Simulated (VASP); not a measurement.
# YRh (Pm-3m) in VASP: further runs, part 2 of 2

VASP 6.6.1. Earlier steps stand in the parts before.

### Step 4. Single point, PBEsol

This run uses another cell than the first one, of 19.35 Å³/atom, 1.037 times its volume.

Input file INCAR:

```
SYSTEM = YRh
PREC     = Accurate       ! precision mode
ENCUT    = 520            ! plane-wave cutoff, eV
EDIFF    = 1E-6           ! SCF threshold, eV
ISMEAR   = 0              ! smearing method
SIGMA    = 0.1            ! smearing width, eV
LREAL    = .False.        ! projectors in reciprocal space
LASPH    = .True.         ! aspherical terms in the spheres
NELM     = 100            ! most SCF steps
ALGO     = Normal         ! electronic algorithm
ISIF     = 2              ! what is computed and relaxed
LWAVE    = .False.        ! write WAVECAR
LCHARG   = .False.        ! write CHGCAR
GGA      = PS             ! functional
NBANDS   = 20             ! bands
```

Input file KPOINTS:

```
Automatic mesh
0
Gamma
  10 10 10
  0 0 0
```

Input file POSCAR:

```
YRh
1.0
    3.3823096002      0.0000000000      0.0000000000
    0.0000000000      3.3823096002      0.0000000000
    0.0000000000      0.0000000000      3.3823096002
Y Rh
1 1
Direct
    0.5000000000      0.5000000000      0.5000000000
    0.0000000000      0.0000000000      0.0000000000
```

The run is started by

```console
> cat potpaw_PBE.64/Y_sv/POTCAR potpaw_PBE.64/Rh_pv/POTCAR > POTCAR
> mpirun -np 1 vasp_std > vasp.out
```

It took 17 s on 1 thread of Intel Xeon 6975P-C (Granite Rapids), shared host; peak memory 0.2 GiB.

The run converged. Its results:

| Property | Result |
| --- | --- |
| Free energy | -16.5628 eV |
| Pressure | -0.2 GPa |
| Band gap on the k mesh | zero (band 13 reaches 7.04 eV, above the bottom of band 14 at 6.14 eV) |

Levels at points of the mesh, in eV from the Fermi level:
```csv
k point,band 11,band 12,band 13,band 14,band 15,band 16
"(0.00, 0.00, 0.00)",-1.71,-1.71,-1.71,2.26,2.26,6.07
"(0.50, 0.00, 0.00)",-1.85,-1.85,-1.37,0.35,0.46,2.36
"(0.50, 0.50, 0.00)",-2.71,-0.70,0.24,1.87,1.87,2.96
"(0.50, 0.50, 0.50)",-1.07,-1.07,-1.07,-0.65,-0.65,5.06
```

Caveat: the PAW data sets were made with another functional, which shifts forces and pressure a little.

### Step 5. Relaxation of cell and atoms, BLYP+D3(BJ)

This run uses another cell than the first one, of 19.77 Å³/atom, 1.060 times its volume.

Input file INCAR:

```
SYSTEM = YRh
PREC = Accurate
ENCUT = 600
EDIFF = 1E-7
ISMEAR = 0
SIGMA = 0.1
LREAL = .FALSE.
LASPH = .TRUE.
NELM = 80
ALGO = Normal
ISIF = 3
LWAVE = .FALSE.
LCHARG = .FALSE.
GGA = B5
ALDAX = 1.0
AGGAX = 1.0
AGGAC = 1.0
ALDAC = 0.0
IVDW = 12
VDW_S6 = 1.0
VDW_S8 = 2.6996
VDW_A1 = 0.4298
VDW_A2 = 4.2359
IBRION = 2
NSW = 50
EDIFFG = -0.01
```

Input file KPOINTS:

```
regular mesh
0
G
  10 10 10
  0 0 0
```

Input file POSCAR:

```
YRh
1.0
    3.4070000000      0.0000000000      0.0000000000
    0.0000000000      3.4070000000      0.0000000000
    0.0000000000      0.0000000000      3.4070000000
Y Rh
1 1
Direct
    0.5000000000      0.5000000000      0.5000000000
    0.0000000000      0.0000000000      0.0000000000
```

Potentials or basis: VASP PAW PBE potentials, release 64 (Y_sv, Rh_pv).

The run is started by

```console
> cat potpaw_PBE.64/Y_sv/POTCAR potpaw_PBE.64/Rh_pv/POTCAR > POTCAR
> mpirun -np 1 vasp_std > vasp.out
```

OUTCAR:

```text
SYSTEM = YRh
   PREC = Accurate
   ENCUT = 600
   EDIFF = 1E-7
   ISMEAR = 0
   LREAL = .FALSE.
   LASPH = .TRUE.
   NELM = 80
   ISIF = 3
   GGA = B5
   IVDW = 12
   IBRION = 2
   NSW = 50
   EDIFFG = -0.01
 IVDW          = 12

 ion  position               nearest neighbor table
   1  0.500  0.500  0.500-   2 2.95   2 2.95   2 2.95   2 2.95   2 2.95   2 2.95   2 2.95   2 2.95

   2  0.000  0.000  0.000-   1 2.95   1 2.95   1 2.95   1 2.95   1 2.95   1 2.95   1 2.95   1 2.95

  LATTYP: Found a simple cubic cell.
 ALAT       =     3.4070000000

  Lattice vectors:

 A1 = (   3.4070000000,   0.0000000000,   0.0000000000)
 A2 = (   0.0000000000,   3.4070000000,   0.0000000000)
 A3 = (   0.0000000000,   0.0000000000,   3.4070000000)

Analysis of symmetry for initial positions (statically):
=====================================================================
 Subroutine PRICEL returns:
 Original cell was already a primitive cell.

 Routine SETGRP: Setting up the symmetry group for a
 simple cubic supercell.

 Subroutine GETGRP returns: Found 48 space group operations
 (whereof 48 operations were pure point group operations)
 out of a pool of 48 trial point group operations.

The static configuration has the point symmetry O_h .

Analysis of symmetry for dynamics (positions and initial velocities):
[... 146 lines left out ...]
  volume of cell :       39.55
 maximum number of plane-waves:      1357
 NGX is ok and might be reduce to    28
   NGX = 13   NGY = 13   NGZ = 13

--------------------------------------- Ionic step        1  -------------------------------------------

 number of electron      26.0000003 magnetization

 Free energy of the ion-electron system (eV)
  ---------------------------------------------------
  ext. energy  EPLUGINS =         0.00000000
  ---------------------------------------------------
  free energy    TOTEN  =       -13.48662368 eV

  energy without entropy =      -13.47739503  energy(sigma->0) =      -13.48200936

------------------------ aborting loop because EDIFF is reached ----------------------------------------

 Edisp (eV)   -2.40800

 E8    (eV) :    -1.8649
[... 71 lines left out ...]
--------------------------------------- Ionic step        3  -------------------------------------------

 number of electron      26.0000004 magnetization

 Free energy of the ion-electron system (eV)
  ---------------------------------------------------
  ext. energy  EPLUGINS =         0.00000000
  ---------------------------------------------------
  free energy    TOTEN  =       -13.43905948 eV

  energy without entropy =      -13.43009423  energy(sigma->0) =      -13.43457685

 E-fermi :   7.5159     XC(G=0): -11.1918

 val. band max:        7.5062053204   @ k =   0.5000   0.3000   0.2000
 cond. band min:       7.5204470447   @ k =   0.5000   0.3000   0.0000
 fundamental gap:      0.0142417243
 Fermi energy:         7.5158773929

 k-point     1 :       0.0000    0.0000    0.0000
  band No.  band energies     occupation
      1     -38.2972      2.00000
      2     -38.2972      2.00000
      3     -38.2972      2.00000
      4     -34.7688      2.00000
      5     -14.6351      2.00000
      6     -14.6351      2.00000
[... 457 lines left out ...]
      4     -34.7203      2.00000
      5     -15.0034      2.00000
      6     -14.6627      2.00000
[... 9 lines left out ...]
     16      10.4664      0.00000
     17      10.5747      0.00000

 [... further k-points ...]

------------------------ aborting loop because EDIFF is reached ----------------------------------------

 Edisp (eV)   -2.46217

 E8    (eV) :    -1.9070
[... 25 lines left out ...]
  FREE ENERGIE OF THE ION-ELECTRON SYSTEM (eV)
  ---------------------------------------------------
  free  energy   TOTEN  =       -15.9012281594 eV

  energy  without entropy=      -15.8922629107  energy(sigma->0) =      -15.89674554

 reached required accuracy - stopping structural energy minimisation
```

CONTCAR:

```text
YRh
   1.00000000000000
     3.3829552305193071   -0.0000000000000000   -0.0000000000000000
    -0.0000000000000000    3.3829552305193071   -0.0000000000000000
     0.0000000000000000   -0.0000000000000000    3.3829552305193071
  Y               Rh
     1     1
Direct
     0.5000000000000000    0.5000000000000000    0.5000000000000000
     0.0000000000000000    0.0000000000000000    0.0000000000000000

  0.00000000E+00  0.00000000E+00  0.00000000E+00
  0.00000000E+00  0.00000000E+00  0.00000000E+00
```

Wall time 70 s (1 thread of Intel Xeon 6975P-C (Granite Rapids), shared host); peak memory 0.23 GiB.

What came out:

- Free energy: -15.9012 eV
- Relaxed volume: 19.36 Å³/atom
- Relaxed cell: a = 3.383 Å, b = 3.383 Å, c = 3.383 Å, α = 90.00°, β = 90.00°, γ = 90.00°
- Space group after relaxing (to 0.05 Å): Pm-3m (No. 221)
- Energy gained by relaxing: 3.3 meV/atom
- Ionic steps: 3
- Pressure after relaxing: 0.0 GPa
- Band gap on the k mesh: zero (band 13 reaches 7.72 eV, above the bottom of band 14 at 6.85 eV)
- Dispersion energy per atom: -1.231 eV

The path:
```tsv
step	energy change (eV)	largest force (eV/Å)	pressure (GPa)	volume (Å³)
1	0.0000	0.0000	-2.49	39.55
2	0.0016	0.0000	2.98	37.82
3	-0.0066	0.0000	-0.02	38.72
```

Final structure:
```
Y Rh
1.0
     3.38296    0.00000    0.00000
     0.00000    3.38296    0.00000
     0.00000    0.00000    3.38296
Y Rh
1 1
Cartesian
  1.6915 1.6915 1.6915
  0.0000 0.0000 0.0000
```

Caveat: the PAW data sets were made with another functional, which shifts forces and pressure a little; pairwise dispersion overbinds metals, which lowers pressure and volume.

### Step 6. Summary

```csv
task,level,cell,cutoff (eV),gap on the mesh (eV),pressure (GPa)
single point,PBEsol+D3(BJ),"a = 3.341 Å, 2 atoms",520,none,-0.2
single point,BLYP+D3(BJ),"a = 3.382 Å, 2 atoms",520,none,0.1
single point,PBEsol,"a = 3.382 Å, 2 atoms",520,none,-0.2
relaxation of cell and atoms,BLYP+D3(BJ),"relaxed from a = 3.407 Å, 2 atoms",600,none,0.0
```

Alike in all rows: potentials or basis VASP PAW PBE potentials, release 64 (Y_sv, Rh_pv); no spin polarisation; k mesh 10 × 10 × 10; smearing gaussian 0.1 eV.

Caveats: the PAW data sets were made with another functional, which shifts forces and pressure a little; pairwise dispersion overbinds metals, which lowers pressure and volume (some runs).

Total energies depend on the potentials used, so only differences within one code and one set of settings carry meaning.
